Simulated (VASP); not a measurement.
# Cs2KMnF6 (Fm-3m) in VASP: single point with r2SCAN+U

Aim: the single point of Cs2KMnF6 with r2SCAN+U.

Program: VASP 6.6.1. These are calculated values, not measurements. Logs are shortened: lines on timing, memory, paths and dates and some standing lists are left out, and cuts for length are marked.

**1. The cell of the first run**

It takes space group Fm-3m (No. 225, cubic). The conventional cell has a = 9.105 Å, b = 9.105 Å, c = 9.105 Å, α = 90.00°, β = 90.00°, γ = 90.00°. Within 2.6 Å of Mn (site symmetry m-3m) lie 6 F at 1.94 Å. Within 3.4 Å of K (site symmetry m-3m) lie 6 F at 2.61 Å. Cs (site symmetry -43m) has 12 F at 3.24 Å and 4 Mn at 3.94 Å and 4 K at 3.94 Å within 4.3 Å. F (site symmetry 4mm) has 1 Mn at 1.94 Å and 1 K at 2.61 Å and 4 F at 2.74 Å within 2.8 Å.

**2. Single point, r2SCAN+U**

File POSCAR:

```
Cs2KMnF6
1.0
    0.0000000000      4.5523279700      4.5523279700
    4.5523279700      0.0000000000      4.5523279700
    4.5523279700      4.5523279700      0.0000000000
Mn K Cs F
1 1 2 6
Direct
    0.0000000000      0.0000000000      0.0000000000
    0.5000000000      0.5000000000      0.5000000000
    0.2500000000      0.2500000000      0.2500000000
    0.7500000000      0.7500000000      0.7500000000
    0.2130000000      0.2130000000      0.7870000000
    0.7870000000      0.7870000000      0.2130000000
    0.7870000000      0.2130000000      0.2130000000
    0.2130000000      0.7870000000      0.7870000000
    0.2130000000      0.7870000000      0.2130000000
    0.7870000000      0.2130000000      0.7870000000
```

File INCAR.step1:

```
ALGO = Normal ; EDIFF = 1E-4
ENCUT = 520 ; GGA = PE
ISMEAR = -1 ; LASPH = True
LCHARG = False ; LDAU = True
LDAUJ = 0.66 0 0 0 ; LDAUL = 2 -1 -1 -1
LDAUTYPE = 1 ; LDAUU = 3.04 0 0 0
LMAXMIX = 4 ; LREAL = False
LWAVE = True ; NBANDS = 52
NELM = 150 ; PREC = Accurate
SIGMA = 0.0282
```

File INCAR.step2:

```
ALGO = Normal ; EDIFF = 1E-6
ENCUT = 520 ; ISIF = 2
ISMEAR = -1 ; ISTART = 1
LASPH = True ; LCHARG = False
LDAU = True ; LDAUJ = 0.66 0 0 0
LDAUL = 2 -1 -1 -1 ; LDAUPRINT = 1
LDAUTYPE = 1 ; LDAUU = 3.04 0 0 0
LMAXMIX = 4 ; LMIXTAU = True
LREAL = False ; LWAVE = False
METAGGA = R2SCAN ; NBANDS = 52
NELM = 150 ; PREC = Accurate
SIGMA = 0.0282
```

File KPOINTS:

```
k-points
0
Gamma
  5 5 5
```

Potentials or basis: VASP PAW PBE potentials, release 64 (Mn_pv, K_sv, Cs_sv, F).

Started as:

```bash
$ cat potpaw_PBE.64/Mn_pv/POTCAR potpaw_PBE.64/K_sv/POTCAR potpaw_PBE.64/Cs_sv/POTCAR potpaw_PBE.64/F/POTCAR > POTCAR
$ cp INCAR.step1 INCAR
$ mpirun -np 1 vasp_std > vasp.out
$ cp INCAR.step2 INCAR
$ mpirun -np 1 vasp_std > vasp.out
```

OUTCAR:

```text
EDIFF = 1E-6
   ENCUT = 520
   ISIF = 2
   ISMEAR = -1
   ISTART = 1
   LASPH = True
   LREAL = False
   METAGGA = R2SCAN
   NELM = 150
   PREC = Accurate

 ion  position               nearest neighbor table
   1  0.000  0.000  0.000-   5 1.94   6 1.94   7 1.94   8 1.94   9 1.94  10 1.94
   2  0.500  0.500  0.500-   5 2.61   6 2.61   7 2.61   8 2.61   9 2.61  10 2.61
   3  0.250  0.250  0.250-
   4  0.750  0.750  0.750-
   5  0.213  0.213  0.787-   1 1.94   2 2.61
   6  0.787  0.787  0.213-   1 1.94   2 2.61
   7  0.787  0.213  0.213-   1 1.94   2 2.61
   8  0.213  0.787  0.787-   1 1.94   2 2.61
   9  0.213  0.787  0.213-   1 1.94   2 2.61
  10  0.787  0.213  0.787-   1 1.94   2 2.61

  LATTYP: Found a face centered cubic cell.
 ALAT       =     9.1046559400

  Lattice vectors:

 A1 = (   0.0000000000,   4.5523279700,   4.5523279700)
 A2 = (   4.5523279700,   0.0000000000,   4.5523279700)
 A3 = (   4.5523279700,   4.5523279700,   0.0000000000)

Analysis of symmetry for initial positions (statically):
=====================================================================
 Subroutine PRICEL returns:
 Original cell was already a primitive cell.

 Routine SETGRP: Setting up the symmetry group for a
 face centered cubic supercell.

 Subroutine GETGRP returns: Found 48 space group operations
 (whereof 48 operations were pure point group operations)
 out of a pool of 48 trial point group operations.

The static configuration has the point symmetry O_h .

Analysis of symmetry for dynamics (positions and initial velocities):
=====================================================================
 Subroutine PRICEL returns:
 Original cell was already a primitive cell.

 Routine SETGRP: Setting up the symmetry group for a
 face centered cubic supercell.

 Subroutine GETGRP returns: Found 48 space group operations
 (whereof 48 operations were pure point group operations)
 out of a pool of 48 trial point group operations.

The dynamic configuration has the point symmetry O_h .

 Subroutine INISYM returns: Found 48 space group operations
 (whereof 48 operations are pure point group operations),
 and found     1 'primitive' translations

----------------------------------------------------------------------------------------

                                     Primitive cell

  volume of cell :     188.6821

  direct lattice vectors                    reciprocal lattice vectors
     0.000000000  4.552327970  4.552327970    -0.109833914  0.109833914  0.109833914
     4.552327970  0.000000000  4.552327970     0.109833914 -0.109833914  0.109833914
     4.552327970  4.552327970  0.000000000     0.109833914  0.109833914 -0.109833914

  length of vectors
     6.437963956  6.437963956  6.437963956     0.190237920  0.190237920  0.190237920

  position of ions in fractional coordinates (direct lattice)
     0.000000000  0.000000000  0.000000000
     0.500000000  0.500000000  0.500000000
     0.250000000  0.250000000  0.250000000
     0.750000000  0.750000000  0.750000000
     0.213000000  0.213000000  0.787000000
     0.787000000  0.787000000  0.213000000
     0.787000000  0.213000000  0.213000000
     0.213000000  0.787000000  0.787000000
     0.213000000  0.787000000  0.213000000
     0.787000000  0.213000000  0.787000000

  ion indices of the primitive-cell ions
   primitive index   ion index
                 1           1
                 2           2
                 3           3
                 4           4
                 5           5
                 6           6
                 7           7
                 8           8
                 9           9
[... 53 lines left out ...]
   LNONCOLLINEAR =      F non collinear calculations
   LSORBIT =      F    spin-orbit coupling
   LASPH  =      T    aspherical Exc in radial PAW
   ENCUT  =  520.0 eV  38.22 Ry    6.18 a.u.  11.97 11.97 11.97*2*pi/ulx,y,z
   NELM   =    150;   NELMIN=  2; NELMDL=  0     # of ELM steps
   EDIFF  = 0.1E-05   stopping-criterion for ELM
   LREAL  =      F    real-space projection
   EDIFFG = 0.1E-04   stopping-criterion for IOM
   NSW    =      0    number of steps for IOM
   IBRION =     -1    ionic relax: 0-MD 1-quasi-New 2-CG
   NFREE  =      0    steps in history (QN), initial steepest desc. (CG)
   ISIF   =      2    stress and relaxation
   ISYM   =      2    0-nonsym 1-usesym 2-fastsym
   POTIM  = 0.5000    time-step for ionic-motion
   TEBEG  =    0.0;   TEEND  =   0.0 temperature during run
   PSTRESS=    0.0 pullay stress
   NELECT =      82.0000    total number of electrons
   NUPDOWN=      -1.0000    fix difference up-down
   EMIN   =  10.00;   EMAX   =-10.00  energy-range for DOS
   EFERMI =   0.00;   METHOD = LEGACY
   ISMEAR =    -1;   SIGMA  =   0.03  broadening in eV -4-tet -1-fermi 0-gaus
   EFERMI_NEDOS =   21; number of points for ismear=-14 and -15
   IALGO  =     38    algorithm
   IMIX   =      4    mixing-type and parameters
     AMIX     =   0.40;   BMIX     =  1.00
     AMIX_MAG =   1.60;   BMIX_MAG =  1.00
  volume/ion in A,a.u.               =      18.87       127.33
  Fermi-wavevector in a.u.,A,eV,Ry     =   1.240041  2.343337 20.921688  1.537701
  Thomas-Fermi vector in A             =   2.374498
   LORBIT       =      0    0 simple, 1 ext, 2 COOP (PROOUT), +10 PAW based schemes
 LDA+U is selected, type is set to LDAUTYPE =  1
   angular momentum for each species LDAUL =     2   -1   -1   -1
   U (eV)           for each species LDAUU =   3.0  0.0  0.0  0.0
   J (eV)           for each species LDAUJ =   0.7  0.0  0.0  0.0
   METAGGA = R2SCAN    functional components
   LHFCALC =     F    Hartree Fock is set to
   AEXX    =    0.0000 exact exchange contribution
   IVDW    =     0    specifies the selected vdW correction
   LEPSILON=     F    determine dielectric tensor
   LRPA    =     F    only Hartree local field effects (RPA)
 non-spin polarized calculation
  energy-cutoff  :      520.00
  volume of cell :      188.68
 maximum number of plane-waves:      5108
   NGX = 23   NGY = 23   NGZ = 23

atom =   1  type =  1  l = 2

 onsite density matrix

spin component  1

  0.6770 -0.0000 -0.0000 -0.0000  0.0000
 -0.0000  0.6770  0.0000  0.0000 -0.0000
 -0.0000  0.0000  0.2058 -0.0000  0.0000
 -0.0000  0.0000 -0.0000  0.6770 -0.0000
  0.0000 -0.0000  0.0000 -0.0000  0.2058

spin component  2

  0.6770 -0.0000 -0.0000 -0.0000  0.0000
 -0.0000  0.6770  0.0000  0.0000 -0.0000
 -0.0000  0.0000  0.2058 -0.0000  0.0000
 -0.0000  0.0000 -0.0000  0.6770 -0.0000
  0.0000 -0.0000  0.0000 -0.0000  0.2058

 occupancies and eigenvectors

  o =  0.2058  v =  0.0000  0.0000  0.9998 -0.0000 -0.0222  0.0000  0.0000  0.0000  0.0000  0.0000      0.0000  0.0000  0.0000  0.0000  0.0000  0.0000  0.0000  0.0000  0.0000  0.0000
  o =  0.2058  v =  0.0000  0.0000  0.0000  0.0000  0.0000  0.0000  0.0000  0.9998 -0.0000 -0.0222      0.0000  0.0000  0.0000  0.0000  0.0000  0.0000  0.0000  0.0000  0.0000  0.0000
  o =  0.2058  v =  0.0000 -0.0000  0.0222  0.0000  0.9998  0.0000  0.0000  0.0000  0.0000  0.0000      0.0000  0.0000  0.0000  0.0000  0.0000  0.0000  0.0000  0.0000  0.0000  0.0000
  o =  0.2058  v =  0.0000  0.0000  0.0000  0.0000  0.0000  0.0000 -0.0000  0.0222  0.0000  0.9998      0.0000  0.0000  0.0000  0.0000  0.0000  0.0000  0.0000  0.0000  0.0000  0.0000
  o =  0.6770  v =  0.0000  0.0000  0.0000  0.0000  0.0000  0.0000 -0.8337  0.0000 -0.5522 -0.0000      0.0000  0.0000  0.0000  0.0000  0.0000  0.0000  0.0000  0.0000  0.0000  0.0000
  o =  0.6770  v =  0.0000 -0.8337  0.0000 -0.5522 -0.0000  0.0000  0.0000  0.0000  0.0000  0.0000      0.0000  0.0000  0.0000  0.0000  0.0000  0.0000  0.0000  0.0000  0.0000  0.0000
  o =  0.6770  v =  0.0000  0.5522 -0.0000 -0.8337  0.0000  0.0000  0.0000  0.0000  0.0000  0.0000      0.0000  0.0000  0.0000  0.0000  0.0000  0.0000  0.0000  0.0000  0.0000  0.0000
  o =  0.6770  v =  0.0000  0.0000  0.0000  0.0000  0.0000  0.0000  0.5522 -0.0000 -0.8337  0.0000      0.0000  0.0000  0.0000  0.0000  0.0000  0.0000  0.0000  0.0000  0.0000  0.0000
  o =  0.6770  v =  0.0000  0.0000  0.0000  0.0000  0.0000  1.0000  0.0000  0.0000  0.0000  0.0000      0.0000  0.0000  0.0000  0.0000  0.0000  0.0000  0.0000  0.0000  0.0000  0.0000
  o =  0.6770  v =  1.0000  0.0000  0.0000  0.0000  0.0000  0.0000  0.0000  0.0000  0.0000  0.0000      0.0000  0.0000  0.0000  0.0000  0.0000  0.0000  0.0000  0.0000  0.0000  0.0000

 number of electron      81.9999994 magnetization

 Free energy of the ion-electron system (eV)
  ---------------------------------------------------
  ext. energy  EPLUGINS =         0.00000000
  ---------------------------------------------------
  free energy    TOTEN  =      -114.61977677 eV

  energy without entropy =     -114.51857763  energy(sigma->0) =     -114.56917720

 E-fermi :   0.5702     XC(G=0):  -9.4199

 val. band max:        0.5660113986   @ k =  -0.4000   0.4000   0.0000
 cond. band min:       0.5712568544   @ k =  -0.4000   0.4000   0.0000
 fundamental gap:      0.0052454558
 Fermi energy:         0.5702441047

 k-point     1 :       0.0000    0.0000    0.0000
  band No.  band energies     occupation
      1     -49.1973      2.00000
      2     -49.1972      2.00000
      3     -49.1955      2.00000
      4     -29.3610      2.00000
      5     -23.4069      2.00000
      6     -23.0116      2.00000
[... 539 lines left out ...]
     51       8.3812      0.00000
     52       8.4586      0.00000

------------------------ aborting loop because EDIFF is reached ----------------------------------------

  FORCE on cell =-STRESS in cart. coord.  units (eV):
  Direction    XX          YY          ZZ          XY          YZ          ZX
  --------------------------------------------------------------------------------------
  -------------------------------------------------------------------------------------
  Total       -3.6113890     -3.6113890     -3.6113890      0.0000000     -0.0000000     -0.0000000
  in kB      -30.6657947    -30.6657947    -30.6657947      0.0000000     -0.0000000     -0.0000000
  external PRESSURE =     -30.6657947 kB  Pullay stress =       0.0000000 kB

 VOLUME and BASIS-vectors are now :
 -----------------------------------------------------------------------------
  energy-cutoff  :      520.00
  volume of cell :      188.68
      direct lattice vectors                 reciprocal lattice vectors
     0.000000000  4.552327970  4.552327970    -0.109833914  0.109833914  0.109833914
     4.552327970  0.000000000  4.552327970     0.109833914 -0.109833914  0.109833914
     4.552327970  4.552327970  0.000000000     0.109833914  0.109833914 -0.109833914

 POSITION                                       TOTAL-FORCE (eV/Angst)
 -----------------------------------------------------------------------------------
      0.00000      0.00000      0.00000        -0.000000      0.000000      0.000000
      4.55233      4.55233      4.55233        -0.000000      0.000000      0.000000
      2.27616      2.27616      2.27616        -0.000000      0.000000      0.000000
      6.82849      6.82849      6.82849        -0.000000      0.000000      0.000000
      4.55233      4.55233      1.93929        -0.000000      0.000000     -0.471523
      4.55233      4.55233      7.16536        -0.000000      0.000000      0.471523
      1.93929      4.55233      4.55233        -0.471523      0.000000      0.000000
      7.16536      4.55233      4.55233         0.471523      0.000000      0.000000
      4.55233      1.93929      4.55233        -0.000000     -0.471523      0.000000
      4.55233      7.16536      4.55233        -0.000000      0.471523      0.000000
 -----------------------------------------------------------------------------------
    total drift:                                0.000000      0.000000      0.000000

  FREE ENERGIE OF THE ION-ELECTRON SYSTEM (eV)
  ---------------------------------------------------
  free  energy   TOTEN  =      -114.6197767725 eV

  energy  without entropy=     -114.5185776343  energy(sigma->0) =     -114.56917720
```

Wall time 16 min (1 thread of Oxide Virtual Turin-like, shared host); peak memory 0.39 GiB.

Results:

- Free energy: -114.6198 eV
- Pressure: -3.1 GPa
- Largest force: 0.472 eV/Å
- Band gap on the k mesh: zero (bands 41 and 42 overlap by 0.03 eV)

Forces in eV/Å, atoms in the order of the input:
```
Mn   0.000  0.000  0.000
K    0.000  0.000  0.000
Cs   0.000  0.000  0.000
Cs   0.000  0.000  0.000
F    0.000  0.000 -0.472
F    0.000  0.000  0.472
F   -0.472  0.000  0.000
F    0.472  0.000  0.000
F    0.000 -0.472  0.000
F    0.000  0.472  0.000
```

Eigenvalues of the final occupation matrices:
| site | spin | trace | eigenvalues |
| --- | --- | --- | --- |
| site 1 d | 1 | 2.44 | 0.21 0.21 0.68 0.68 0.68 |
| site 1 d | 2 | 2.44 | 0.21 0.21 0.68 0.68 0.68 |

Caveat: the cell stands under tension; the PAW data sets were made with another functional, which shifts forces and pressure a little; spin-orbit coupling is left out, which moves the levels of the heavy elements; the run has no spin polarisation; U without spin polarisation on a metal has little footing. Spin polarisation is off, so any magnetic state and its effect on volume and gap are missing.
